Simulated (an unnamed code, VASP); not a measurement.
# Cross-check of BaO between VASP and the unnamed code, part 2 of 2

Wanted: the spread between two codes on one cell, functional and k mesh.

VASP 6.6.1 and the unnamed code.

So far. Step 2 (VASP: band structure, HSE06): The k-mesh is coarse for exact exchange; levels may shift by about 0.1 eV on a finer one.

The database entry behind the starting cell differs from later determinations by our own check (about 0.7 % short), so it need not match the best structure at ambient conditions.

### Step 3. The unnamed code: band structure, HSE06

Level of this step: the unnamed code beside VASP: Kohn-Sham DFT, plane waves, HSE06 (unnamed code).

The unnamed code runs on its default PAW (the set named soft_2) files.

The same cell, functional, mesh and smearing now go to the unnamed code, which takes its cutoff from its data sets.

Contents of input.yaml:

```yaml
crystal:
  lattice:
    - [0.0, 2.75, 2.75]
    - [2.75, 0.0, 2.75]
    - [2.75, 2.75, 0.0]
  atoms:
    - { symbol: Ba, position: [0.0, 0.0, 0.0] }
    - { symbol: O, position: [0.5, 0.5, 0.5] }
hamiltonian:
  xc: { exchange: pbe, correlation: pbe, exx: { coeff: 0.25, omega: 0.2 } }
  pseudopotentials: { kind: paw }
kpoints:
  mp_grid: { grid: [4, 4, 4] }
  band_path:
    path:
      - [0.0, 0.0, 0.0]
      - [0.5, 0.0, 0.5]
      - [0.5, 0.2, 0.7]
      - [0.4, 0.35, 0.75]
      - [0.15, 0.15, 0.3]
      - [0.2, 0.2, 0.2]
      - [0.55, 0.4, 0.55]
      - [0.6, 0.25, 0.65]
      - [0.5, 0.25, 0.75]
      - [0.5, 0.5, 0.5]
      - [0.375, 0.375, 0.75]
      - [0.5, 0.0, 0.5]
    npoints: 1
scf:
  occupations: { method: gaussian, width: 0.02 }
  n_extra_bands: 7
output:
  forces: true
  stress: true
  eigenvalues: true
```

On the command line:

```sh
dft run input.yaml --threads 4 --pin off --max-ram 9216MiB --backend cpu --events-out ev --progress --plain --runs-dir out
```

Numbers of over 12 decimals in the logs are rounded to 6 here.

The log of the run:

```text
Warning: output.stress: scf.convergence.dr2_threshold = 1e-7 eV (the SCF's general default) is looser than the 2e-10 eV advised for a printed stress (1e-10 eV for each atom of the cell: 2). What an SCF threshold leaves in a stress goes as its square root, and in the free energy as the threshold itself, and one threshold admits the most on a small cell: [figures from the program's tests cut] Set scf.convergence.dr2_threshold to 2e-10 eV or tighter. The threshold is an SCF's pass mark: one that does not reach it within its budget of iterations ends unconverged, or closes short of it on a stop that the run arms, and scf.convergence.dr2_threshold's page says what that costs each kind of run
Warning: output.stress: scf.exx.energy_threshold = 1e-6 eV is looser than the 2e-8 eV advised for a stress under a hybrid functional (1e-8 eV for each atom of the cell: 2). Every SCF of the exchange loop can meet its threshold on dr2 while the loop round them stops early: no threshold on dr2 bounds what that leaves in the stress. Set scf.exx.energy_threshold to 2e-8 eV or tighter. The threshold is the loop's pass mark: a loop that does not reach it within its budget of cycles ends unconverged, and scf.exx.energy_threshold's page has the law
scf.n_extra_bands = 7 over 8 filled bands (N_el = 16.0): the run solves 15 bands
Engine: dft, x86_64-unknown-linux-gnu
Pseudopotentials: kind: paw
Pseudopotential: Ba, paw, valence charge 10, recommended cutoff 420 eV (normal), Ba.paw
Pseudopotential: O, paw, valence charge 6, recommended cutoff 420 eV (normal), O.paw
Functional definition: unnamed
  parameter a_1 = 0.25
  parameter omega_1 = 0.2/angstrom
  exchange = pbe_x + (-a_1)*pbe_x_sr(omega_1) + a_1*exact_x_sr(omega_1)
  correlation = pbe_c
Crystal: 2 atoms, lattice volume = 41.594 Å³
Basis set: ecut = 420 eV, 869 PW (Γ), exchange–correlation on 54×54×54 points (8 copies of the dense FFT grid, shifted against one another)
Bands: 15, of which v1, the nominal top of the filled ones, is band 8 counted from 1 (7 counted from 0)
Symmetry: 48 space group operations
Space group: Fm-3m (ITA 225), of the structure as read, at distance tolerance 3.5e-5 Å
k-points: 8 of 64
Non-local potential: Ba, projectors of the file, l = 0: 3, l = 1: 2, l = 2: 2, l = 3: 2
Non-local potential: O, projectors of the file, l = 0: 2, l = 1: 2, l = 2: 1
PAW form: soft (Blöchl's): semilocal exchange-correlation on the pseudo side does not see the compensation charge
PAW frozen core: Ba, regenerated for the run's functional, and the local potential with it (the file was generated under x = pbe(κ = 0.804, μ = 0.219515), c = pbe(β = 0.066725))
PAW frozen core: O, regenerated for the run's functional, and the local potential with it (the file was generated under x = pbe(κ = 0.804, μ = 0.219515), c = pbe(β = 0.066725))
PAW one-centre angular grid: Ba, 194 points (default); XC on 64 Gauss nodes
PAW one-centre angular grid: O, 110 points (default); XC on 96 Gauss nodes
Initial density: superposition of atomic densities (neutral atoms: chi_scale 0, normalization atom), corrected by the library's trained network
Initial wavefunctions: pseudopotential atomic-orbital guess
Functional: x = pbe(κ = 0.804, μ = 0.219515), c = pbe(β = 0.066725), warm-up for x = pbe(κ = 0.804, μ = 0.219515) + 0.25 (exact − pbe) at short range (hse, ω = 0.2 Å⁻¹), c = pbe(β = 0.066725)
SCF iter   1: F=—  HF=-6519.527430 eV  |F-HF|=—  |Δ(HF+E_count)|=         —  Δρ=8.21e-4  dr2=2.25e-4  ethr=1.77e-3  ⟨swp⟩=2.1  Hψ=1019  notcnv=0
preconditioner: auto → none  [insulator: Δε(μ)=1.948 eV  Ē_g=14.724 eV  σ=0.020 eV  W_gap=1.00  n_scr=14 (ndim 8)  ℏωp=21.5 eV  f_vac=0.000  D(μ)=0.00/eV (n_scr^D=0)]
SCF iter   2: F=-6519.527777 eV  HF=-6519.527694 eV  |F-HF|=8.31e-5  |Δ(HF+E_count)|=   2.64e-4  Δρ=3.57e-4  dr2=3.64e-5  ethr=1.41e-6  ⟨swp⟩=5.5  Hψ=365  notcnv=0  defer=8
SCF 1 stopped early in 2 iterations: F = -6519.527777 eV  dr2 = 3.64e-5
  greatest PAW one-centre occupation: 0.955 electrons in one spin orbital (limit 2), on the Ba atom at site 0 (counted from 0), in its partial waves of l = 0
Initial density: handed on by an earlier stage of this run
Initial wavefunctions: those handed on with the density
Functional: x = pbe(κ = 0.804, μ = 0.219515) + 0.25 (exact − pbe) at short range (hse, ω = 0.2 Å⁻¹), c = pbe(β = 0.066725)
Exchange kernel: α = 0.2500, screened, ω = 0.2000 Å⁻¹, Wigner–Seitz truncation, v(0) = 1097.2129 eV·Å³, q-mesh 4×4×4, nearest image of the exchange supercell L = 15.56 Å, pair-density grid 18×18×18, without the augmentation charges, whose exchange is taken in its separable form by FFT convolution over the k-point mesh (sized by the pseudopotential files, 24×24×24 at the most), smooth part of the exact exchange by density-matrix convolution
Frozen-core exchange: fock
SCF iter   1: F=—  HF=-6524.122113 eV  |F-HF|=—  |Δ(HF+E_count)|=         —  Δρ=8.16e-3  dr2=5.29e-2  ethr=2.28e-6  ⟨swp⟩=12.6  Hψ=760  notcnv=0
preconditioner: auto → none  [insulator: Δε(μ)=3.424 eV  Ē_g=17.125 eV  σ=0.020 eV  W_gap=1.00  n_scr=14 (ndim 8)  ℏωp=21.5 eV  f_vac=0.000  D(μ)=0.00/eV (n_scr^D=0)]
SCF iter   2: F=—  HF=-6524.114637 eV  |F-HF|=—  |Δ(HF+E_count)|=   7.48e-3  Δρ=1.01e-2  dr2=3.29e-2  ethr=2.28e-6  ⟨swp⟩=7.0  Hψ=534  notcnv=0  defer=2
SCF iter   3: F=—  HF=-6524.107711 eV  |F-HF|=—  |Δ(HF+E_count)|=   6.93e-3  Δρ=2.06e-3  dr2=2.16e-3  ethr=2.28e-6  ⟨swp⟩=5.2  Hψ=416  notcnv=0
SCF iter   4: F=—  HF=-6524.112730 eV  |F-HF|=—  |Δ(HF+E_count)|=   5.02e-3  Δρ=9.18e-4  dr2=6.47e-4  ethr=2.28e-6  ⟨swp⟩=5.2  Hψ=404  notcnv=0  defer=2
iter 5 solved again at ethr=5.79e-8 eV; its pass at ethr=2.28e-6 eV (dr2=9.26e-6 eV) is discarded
SCF iter   5: F=—  HF=-6524.112573 eV  |F-HF|=—  |Δ(HF+E_count)|=   1.56e-4  Δρ=1.23e-4  dr2=9.96e-6  ethr=5.79e-8  ⟨swp⟩=4.6  Hψ=466  notcnv=0  defer=1
eigensolver tolerance schedule: the retry pair's looser diagonalisation over-reported the residual by 0.36 of it (diagonalisation noise at 0.37 of the residual, at the tolerance the schedule requests for it); recorded, not acted on — ethr = c·dr2/N_el stays at c = 1.0e-1
SCF iter   6: F=-6524.112610 eV  HF=-6524.112610 eV  |F-HF|=5.39e-7  |Δ(HF+E_count)|=   3.66e-5  Δρ=7.56e-5  dr2=1.61e-6  ethr=4.25e-8  ⟨swp⟩=4.9  Hψ=324  notcnv=0  defer=2
SCF 2 stopped early in 6 iterations: F = -6524.112610 eV  dr2 = 1.61e-6
  greatest PAW one-centre occupation: 0.956 electrons in one spin orbital (limit 2), on the Ba atom at site 0 (counted from 0), in its partial waves of l = 0
hybrid outer 1: dexx = +5.867e-3 eV, tail = 1.29e-5 eV
Exchange kernel: α = 0.2500, screened, ω = 0.2000 Å⁻¹, Wigner–Seitz truncation, v(0) = 1097.2129 eV·Å³, q-mesh 4×4×4, nearest image of the exchange supercell L = 15.56 Å, pair-density grid 18×18×18, without the augmentation charges, whose exchange is taken in its separable form by FFT convolution over the k-point mesh (sized by the pseudopotential files, 24×24×24 at the most), smooth part of the exact exchange by density-matrix convolution
Frozen-core exchange: fock
SCF iter   1: F=—  HF=-6524.112570 eV  |F-HF|=—  |Δ(HF+E_count)|=         —  Δρ=8.27e-5  dr2=2.50e-6  ethr=4.03e-7  ⟨swp⟩=7.6  Hψ=392  notcnv=0
preconditioner: auto → none  [insulator: Δε(μ)=3.259 eV  Ē_g=17.014 eV  σ=0.020 eV  W_gap=1.00  n_scr=14 (ndim 8)  ℏωp=21.5 eV  f_vac=0.003  D(μ)=0.00/eV (n_scr^D=0)]
SCF iter   2: F=—  HF=-6524.112570 eV  |F-HF|=—  |Δ(HF+E_count)|=   4.63e-7  Δρ=1.11e-5  dr2=2.93e-8  ethr=1.52e-8  ⟨swp⟩=3.1  Hψ=213  notcnv=0
SCF iter   3: F=—  HF=-6524.112570 eV  |F-HF|=—  |Δ(HF+E_count)|=   1.78e-7  Δρ=6.98e-6  dr2=2.18e-8  ethr=1.16e-10  ⟨swp⟩=5.2  Hψ=442  notcnv=0  defer=4
SCF iter   4: F=-6524.112570 eV  HF=-6524.112570 eV  |F-HF|=6.86e-10  |Δ(HF+E_count)|=   8.09e-9  Δρ=2.14e-6  dr2=1.28e-9  ethr=1.16e-10  ⟨swp⟩=2.2  Hψ=193  notcnv=0  defer=4
SCF 3 converged in 4 iterations: F = -6524.112570 eV  dr2 = 1.28e-9
  Residual-converged pass: ⟨swp⟩=3.8  Hψ=257  notcnv=0  max |occ|·‖R‖ = 2.4e-6 eV (tolerance 2.4e-6 eV)  dr2=9.74e-10  dr2_onsite=8.54e-11  max |Δocc| = 0.0e0
hybrid outer 2: dexx = +1.345e-7 eV, tail = 4.93e-9 eV, Δε = 1.83e-3 eV (about 5.05e-5 eV left of the loop's levels)
NSCF: frozen V_eff on 12 k-points
hybrid SCF converged: 2 outer / 10 inner (+2 warm-up), last move |dexx| = 1.34e-7 eV, tail = 4.93e-9 eV
Stability not checked: this state was not tested for a lower state beside it, because the functional holds exact exchange (a hybrid, or Hartree-Fock), whose exchange loop this test does not read (fock_operator; see scf.lower_state_search)
Free energy (F): -6524.112570 eV
Frozen-core exchange: fock
Harris-Foulkes:  -6524.112570 eV  (|F-HF|=6.86e-10)
Internal energy: -6524.112570 eV  (E = F + TS)
E sigma→0 (E₀):  -6524.112570 eV
Fermi energy:    9.555391 eV
--- Per-component energies (eV) ---
  E_band       = -34.882811
  E_kinetic    = 346.772435
  E_local      = -553.330868  (includes V_loc(G=0)·N_el)
  E_nonlocal   = 103.539972
  E_hartree    = 198.975211
  E_xc         = -196.057885
  E_vxc        = -186.238765  (∫ρ·V_xc dr)
  E_exx        = -38.588525  (= α·E_x^exact, valence–valence)
  E_paw        = -5397.815412  (= ΣΔE_a)
  E_vpaw       = -66.400820  (= ΣTr[D̂ρ^β])
  E_aug_tail   = 0.002379  (compensation charges beyond the density's cutoff)
  E_ewald      = -987.434990
  E_core_change = -0.174880  (= ΣΔE_core)
  E_smearing   = -0.000000  (= −TS)
  E_closure    = -0.000006  (closes the sum)
  Σ components = -6524.112570   (vs F -6524.112570, Δ=0.00e0)
--- Forces (eV/Å), atoms counted from 1 ---
  atom   1  Ba    -0.00000000     0.00000000     0.00000000
  atom   2  O      0.00000000     0.00000000     0.00000000
  max |Σ_I F_I| component: 1.76e-29 eV/Å
--- Stress (GPa, compression-positive) ---
        1.343327       0.000000      -0.000000
        0.000000       1.343327       0.000000
        0.000000       0.000000       1.343327
  P = ⅓ Tr σ = 1.3433 GPa (13.433 kbar)
--- Band table (eV; the first three rows and the last of 8) ---
  k-point 0: bands = [... 4 lower, -2.7773, 7.3589, 7.3589, 7.3589, 12.9751, 14.1008, 14.1008, 14.1008, ... 3 higher]
  k-point 1: bands = [... 4 lower, -2.8360, 6.4481, 6.7412, 6.7412, 13.7306, 15.1836, 15.1836, 15.2634, ... 3 higher]
  k-point 2: bands = [... 4 lower, -2.8923, 5.7604, 6.2215, 6.2215, 14.3667, 16.8153, 16.8153, 17.0572, ... 3 higher]
  k-point 7: bands = [... 4 lower, -2.8633, 6.3612, 7.6797, 7.6797, 13.8913, 13.8913, 16.4696, 19.4547, ... 3 higher]
```

Elapsed: 23 s, on 4 threads of Intel Xeon Platinum 8259CL at 2.50GHz (Skylake/Cascade Lake), shared host; peak memory 0.67 GiB.

### Step 4. Differences

Known differences besides the PAW data sets themselves: exact exchange at q = 0 is treated differently, which shows on coarse meshes; VASP keeps PBE cores, the unnamed code makes them for the functional; the cutoff is 420 eV in the unnamed code and 520 eV in VASP; VASP takes a coarser grid for exact exchange (PRECFOCK = Fast). Total energies have different zeros and are not compared.

Both answers:

```csv
quantity,unnamed code,VASP,difference
gap over the path points (eV),3.260,3.190,+0.070
```

Levels at points of the path, from each program's valence-band top (eV; 3 filled, then empty):

```csv
k (reciprocal lattice),unnamed code,VASP
0.000 0.000 0.000,-0.57 -0.57 -0.57 5.05 6.18 6.18,-0.46 -0.46 -0.46 4.99 6.11 6.11
0.500 0.000 0.500,-0.28 -0.28 0.00 3.26 7.63 10.42,-0.22 -0.22 0.00 3.19 7.57 10.62
0.500 0.200 0.700,-1.45 -0.29 -0.18 5.09 6.93 8.48,-1.43 -0.27 -0.18 5.11 7.03 8.42
0.400 0.350 0.750,-1.19 -0.77 -0.17 4.79 7.83 8.70,-1.17 -0.74 -0.17 4.78 7.96 8.64
0.150 0.150 0.300,-1.54 -1.33 -0.58 5.60 6.75 6.88,-1.51 -1.29 -0.51 5.66 6.71 6.90
0.200 0.200 0.200,-1.23 -1.00 -1.00 5.78 6.66 6.89,-1.18 -0.95 -0.95 5.82 6.63 6.88
0.550 0.400 0.550,-1.82 -1.52 -1.26 6.34 7.51 9.04,-1.83 -1.51 -1.26 6.34 7.63 9.08
0.600 0.250 0.650,-1.19 -0.77 -0.17 4.79 7.83 8.70,-1.17 -0.74 -0.17 4.78 7.96 8.64
0.500 0.250 0.750,-1.56 -0.24 -0.24 5.97 5.97 8.54,-1.54 -0.23 -0.23 6.02 6.02 8.49
0.500 0.500 0.500,-2.17 -1.70 -1.70 6.44 8.89 8.89,-2.19 -1.71 -1.71 6.40 8.84 8.84
```

Among the levels compared (up to four filled and three empty ones at each point), filled levels agree within 105 meV and empty ones within 205 meV.

### Step 5. What came out

```
difference in gap over the path points (band structure, HSE06) : 0.070 eV
```

The difference in gap over the path points is 0.070 eV (band structure, HSE06), within the 0.08 eV picked in this series as the mark of a large difference. How closely two codes agree says nothing of how well the functional describes the real material.

[Lines on the potential files, build, host, timing and source positions are cut from VASP's logs without a mark.]

[Logs are printed without paths, hosts, clocks, repeated set-up lines and the standing remarks that a program may print on its own settings, such as how far it seeks lower states.]

[Hosts, paths, dates, database ids (printed as entryN), source tags and the programs' standing remarks are cut or masked in the printed files.]
